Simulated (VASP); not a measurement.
# NaTl (Fd-3m) in VASP: single point with r2SCAN

Aim: the single point of NaTl with r2SCAN.

Program: VASP 6.6.1. These are calculated values, not measurements. Logs are shortened: lines on timing, memory, paths and dates and some standing lists are left out, and cuts for length are marked.

### Step 1. The cell of the first run

Symmetry: Fd-3m, No. 227, cubic system. Conventional cell: a = 7.482 Å, b = 7.482 Å, c = 7.482 Å, α = 90.00°, β = 90.00°, γ = 90.00°. Tl (site symmetry -43m) has 4 Tl at 3.24 Å and 10 Na at 3.24 to 3.74 Å within 4.3 Å. Na (site symmetry -43m) has 10 Tl at 3.24 to 3.74 Å and 4 Na at 3.24 Å within 4.3 Å.

### Step 2. Single point, r2SCAN

Contents of POSCAR:

```
NaTl
1.0
    0.0000000000      3.7409475900      3.7409475900
    3.7409475900      0.0000000000      3.7409475900
    3.7409475900      3.7409475900      0.0000000000
Tl Na
2 2
Direct
    0.5000000000      0.5000000000      0.5000000000
    0.7500000000      0.7500000000      0.7500000000
    0.0000000000      0.0000000000      0.0000000000
    0.2500000000      0.2500000000      0.2500000000
```

Contents of INCAR.step1:

```
PREC = Accurate
ENCUT = 520
ISMEAR = -1
SIGMA = 0.1
LREAL = F
LASPH = T
NELM = 100
NBANDS = 28
GGA = PE
ALGO = Normal
EDIFF = 1E-4
LWAVE = T
LCHARG = F
```

Contents of INCAR.step2:

```
PREC = Accurate
ENCUT = 520
EDIFF = 1E-7
ISMEAR = -1
SIGMA = 0.1
LREAL = F
LASPH = T
NELM = 100
ALGO = Normal
ISIF = 2
LWAVE = F
LCHARG = F
METAGGA = R2SCAN
LMIXTAU = T
NBANDS = 28
ISTART = 1
```

Contents of KPOINTS:

```
regular mesh
0
Gamma
  8 8 8
```

Potentials or basis: VASP PAW PBE potentials, release 64 (Tl_d, Na_pv).

Started as:

```sh
cat potpaw_PBE.64/Tl_d/POTCAR potpaw_PBE.64/Na_pv/POTCAR > POTCAR
cp INCAR.step1 INCAR
mpirun -np 1 vasp_std > vasp.out
cp INCAR.step2 INCAR
mpirun -np 1 vasp_std > vasp.out
```

OUTCAR:

```text
PREC = Accurate
   ENCUT = 520
   EDIFF = 1E-7
   ISMEAR = -1
   LREAL = F
   LASPH = T
   NELM = 100
   ISIF = 2
   METAGGA = R2SCAN
   ISTART = 1

 ion  position               nearest neighbor table
   1  0.500  0.500  0.500-   4 3.24   4 3.24   4 3.24   2 3.24   2 3.24   2 3.24   4 3.24   2 3.24

   2  0.750  0.750  0.750-   1 3.24   1 3.24   1 3.24   3 3.24   3 3.24   3 3.24   3 3.24   1 3.24

   3  0.000  0.000  0.000-   2 3.24   2 3.24   2 3.24   2 3.24
   4  0.250  0.250  0.250-   1 3.24   1 3.24   1 3.24   1 3.24

  LATTYP: Found a face centered cubic cell.
 ALAT       =     7.4818951800

  Lattice vectors:

 A1 = (   0.0000000000,   3.7409475900,   3.7409475900)
 A2 = (   3.7409475900,   0.0000000000,   3.7409475900)
 A3 = (   3.7409475900,   3.7409475900,   0.0000000000)

Analysis of symmetry for initial positions (statically):
=====================================================================
 Subroutine PRICEL returns:
 Original cell was already a primitive cell.

 Routine SETGRP: Setting up the symmetry group for a
 face centered cubic supercell.

 Subroutine GETGRP returns: Found 48 space group operations
 (whereof 24 operations were pure point group operations)
 out of a pool of 48 trial point group operations.

The static configuration has the point symmetry T_d .
 The point group associated with its full space group is O_h .

Analysis of symmetry for dynamics (positions and initial velocities):
=====================================================================
 Subroutine PRICEL returns:
 Original cell was already a primitive cell.

 Routine SETGRP: Setting up the symmetry group for a
 face centered cubic supercell.

 Subroutine GETGRP returns: Found 48 space group operations
 (whereof 24 operations were pure point group operations)
 out of a pool of 48 trial point group operations.

The dynamic configuration has the point symmetry T_d .
 The point group associated with its full space group is O_h .

 Subroutine INISYM returns: Found 48 space group operations
 (whereof 24 operations are pure point group operations),
 and found     1 'primitive' translations

----------------------------------------------------------------------------------------

                                     Primitive cell
[... 90 lines left out ...]
   LNONCOLLINEAR =      F non collinear calculations
   LSORBIT =      F    spin-orbit coupling
   LASPH  =      T    aspherical Exc in radial PAW
   ENCUT  =  520.0 eV  38.22 Ry    6.18 a.u.   9.84  9.84  9.84*2*pi/ulx,y,z
   NELM   =    100;   NELMIN=  2; NELMDL=  0     # of ELM steps
   EDIFF  = 0.1E-06   stopping-criterion for ELM
   LREAL  =      F    real-space projection
   EDIFFG = 0.1E-05   stopping-criterion for IOM
   NSW    =      0    number of steps for IOM
   IBRION =     -1    ionic relax: 0-MD 1-quasi-New 2-CG
   NFREE  =      0    steps in history (QN), initial steepest desc. (CG)
   ISIF   =      2    stress and relaxation
   ISYM   =      2    0-nonsym 1-usesym 2-fastsym
   POTIM  = 0.5000    time-step for ionic-motion
   TEBEG  =    0.0;   TEEND  =   0.0 temperature during run
   PSTRESS=    0.0 pullay stress
   NELECT =      40.0000    total number of electrons
   NUPDOWN=      -1.0000    fix difference up-down
   EMIN   =  10.00;   EMAX   =-10.00  energy-range for DOS
   EFERMI =   0.00;   METHOD = LEGACY
   ISMEAR =    -1;   SIGMA  =   0.10  broadening in eV -4-tet -1-fermi 0-gaus
   EFERMI_NEDOS =   21; number of points for ismear=-14 and -15
   IALGO  =     38    algorithm
   IMIX   =      4    mixing-type and parameters
     AMIX     =   0.40;   BMIX     =  1.00
     AMIX_MAG =   1.60;   BMIX_MAG =  1.00
  volume/ion in A,a.u.               =      26.18       176.65
  Fermi-wavevector in a.u.,A,eV,Ry     =   1.187873  2.244754 19.198383  1.411041
  Thomas-Fermi vector in A             =   2.324014
   LORBIT       =      0    0 simple, 1 ext, 2 COOP (PROOUT), +10 PAW based schemes
   METAGGA = R2SCAN    functional components
   LHFCALC =     F    Hartree Fock is set to
   AEXX    =    0.0000 exact exchange contribution
   IVDW    =     0    specifies the selected vdW correction
   LEPSILON=     F    determine dielectric tensor
   LRPA    =     F    only Hartree local field effects (RPA)
 non-spin polarized calculation
  energy-cutoff  :      520.00
  volume of cell :      104.71
 maximum number of plane-waves:      2840
   NGX = 19   NGY = 19   NGZ = 19

 number of electron      40.0000012 magnetization

 Free energy of the ion-electron system (eV)
  ---------------------------------------------------
  ext. energy  EPLUGINS =         0.00000000
  ---------------------------------------------------
  free energy    TOTEN  =      -114.16350543 eV

  energy without entropy =     -114.12495944  energy(sigma->0) =     -114.14423244

 E-fermi :   4.6051     XC(G=0):  -9.6811

 val. band max:        4.5334290409   @ k =   0.2500   0.0000   0.0000
 cond. band min:       4.6092004287   @ k =   0.5000   0.5000   0.0000
 fundamental gap:      0.0757713877
 Fermi energy:         4.6051320373

 k-point     1 :       0.0000    0.0000    0.0000
  band No.  band energies     occupation
      1     -21.7458      2.00000
      2     -21.7454      2.00000
      3     -21.7454      2.00000
      4     -21.7109      2.00000
      5     -21.7105      2.00000
      6     -21.7105      2.00000
[... 733 lines left out ...]
     27      11.5054      0.00000
     28      12.2460      0.00000

 [... further k-points ...]

------------------------ aborting loop because EDIFF is reached ----------------------------------------

  FORCE on cell =-STRESS in cart. coord.  units (eV):
  Direction    XX          YY          ZZ          XY          YZ          ZX
  --------------------------------------------------------------------------------------
  -------------------------------------------------------------------------------------
  Total       -0.0045986     -0.0045986     -0.0045986      0.0000000      0.0000000      0.0000000
  in kB       -0.0703655     -0.0703655     -0.0703655      0.0000000      0.0000000      0.0000000
  external PRESSURE =      -0.0703655 kB  Pullay stress =       0.0000000 kB

 VOLUME and BASIS-vectors are now :
 -----------------------------------------------------------------------------
  energy-cutoff  :      520.00
  volume of cell :      104.71
      direct lattice vectors                 reciprocal lattice vectors
     0.000000000  3.740947590  3.740947590    -0.133655976  0.133655976  0.133655976
     3.740947590  0.000000000  3.740947590     0.133655976 -0.133655976  0.133655976
     3.740947590  3.740947590  0.000000000     0.133655976  0.133655976 -0.133655976

 POSITION                                       TOTAL-FORCE (eV/Angst)
 -----------------------------------------------------------------------------------
      3.74095      3.74095      3.74095         0.000000      0.000000     -0.000000
      5.61142      5.61142      5.61142         0.000000      0.000000      0.000000
      0.00000      0.00000      0.00000         0.000000     -0.000000      0.000000
      1.87047      1.87047      1.87047        -0.000000      0.000000     -0.000000
 -----------------------------------------------------------------------------------
    total drift:                               -0.000000     -0.000000      0.000000

  FREE ENERGIE OF THE ION-ELECTRON SYSTEM (eV)
  ---------------------------------------------------
  free  energy   TOTEN  =      -114.1635054318 eV

  energy  without entropy=     -114.1249594449  energy(sigma->0) =     -114.14423244
```

OUTCAR.step1:

```text
PREC = Accurate
   ENCUT = 520
   ISMEAR = -1
   LREAL = F
   LASPH = T
[... 974 lines left out ...]
      3.74095      3.74095      3.74095        -0.000000     -0.000000     -0.000000
      5.61142      5.61142      5.61142         0.000000      0.000000      0.000000
      0.00000      0.00000      0.00000        -0.000000     -0.000000      0.000000
      1.87047      1.87047      1.87047         0.000000      0.000000     -0.000000
 -----------------------------------------------------------------------------------
    total drift:                               -0.000000     -0.000000      0.000000

  FREE ENERGIE OF THE ION-ELECTRON SYSTEM (eV)
  ---------------------------------------------------
  free  energy   TOTEN  =        -7.5262548796 eV

  energy  without entropy=       -7.4790378959  energy(sigma->0) =       -7.50264639
```

OSZICAR.step1:

```text
N       E                     dE             d eps       ncg     rms          rms(c)
DAV:   1     0.323107061405E+03    0.32311E+03   -0.20786E+04  1632   0.151E+03
DAV:   2     0.108918802759E+02   -0.31222E+03   -0.30414E+03  1640   0.403E+02
DAV:   3    -0.729352223989E+01   -0.18185E+02   -0.17945E+02  1824   0.985E+01
DAV:   4    -0.765108728104E+01   -0.35757E+00   -0.35676E+00  1832   0.138E+01
DAV:   5    -0.766062264323E+01   -0.95354E-02   -0.95351E-02  1980   0.223E+00    0.258E+00
DAV:   6    -0.756141258034E+01    0.99210E-01   -0.13412E-01  1840   0.255E+00    0.176E+00
DAV:   7    -0.752825139274E+01    0.33161E-01   -0.62866E-02  1920   0.176E+00    0.819E-01
DAV:   8    -0.752624048236E+01    0.20109E-02   -0.92930E-03  1780   0.496E-01    0.676E-02
DAV:   9    -0.752625487964E+01   -0.14397E-04   -0.40912E-04  1280   0.115E-01
   1 F= -.75262549E+01 E0= -.75026464E+01  d E =-.472170E-01
```

It took 9.1 min on 1 thread of AMD EPYC 7R43 (Zen 3), shared host; peak memory 0.25 GiB.

What came out:

- Free energy: -114.1635 eV
- Pressure: 0.0 GPa
- Band gap on the k mesh: zero (bands 20 and 21 overlap by 1.26 eV)

Levels at points of the mesh, in eV from the Fermi level:
```tsv
k point	band 18	band 19	band 20	band 21	band 22	band 23
(0.00, 0.00, 0.00)	-2.87	0.76	0.76	0.76	1.70	1.70
(0.50, 0.00, 0.00)	-5.92	-1.22	-0.49	-0.49	2.41	2.41
(0.50, 0.50, 0.00)	-6.94	-1.78	-1.78	0.00	0.00	6.35
```

Caveat: the PAW data sets were made with another functional, which shifts forces and pressure a little; spin-orbit coupling is left out, which moves the levels of the heavy elements.

The gap in the log of VASP goes by the Fermi energy; the results here count the filled bands.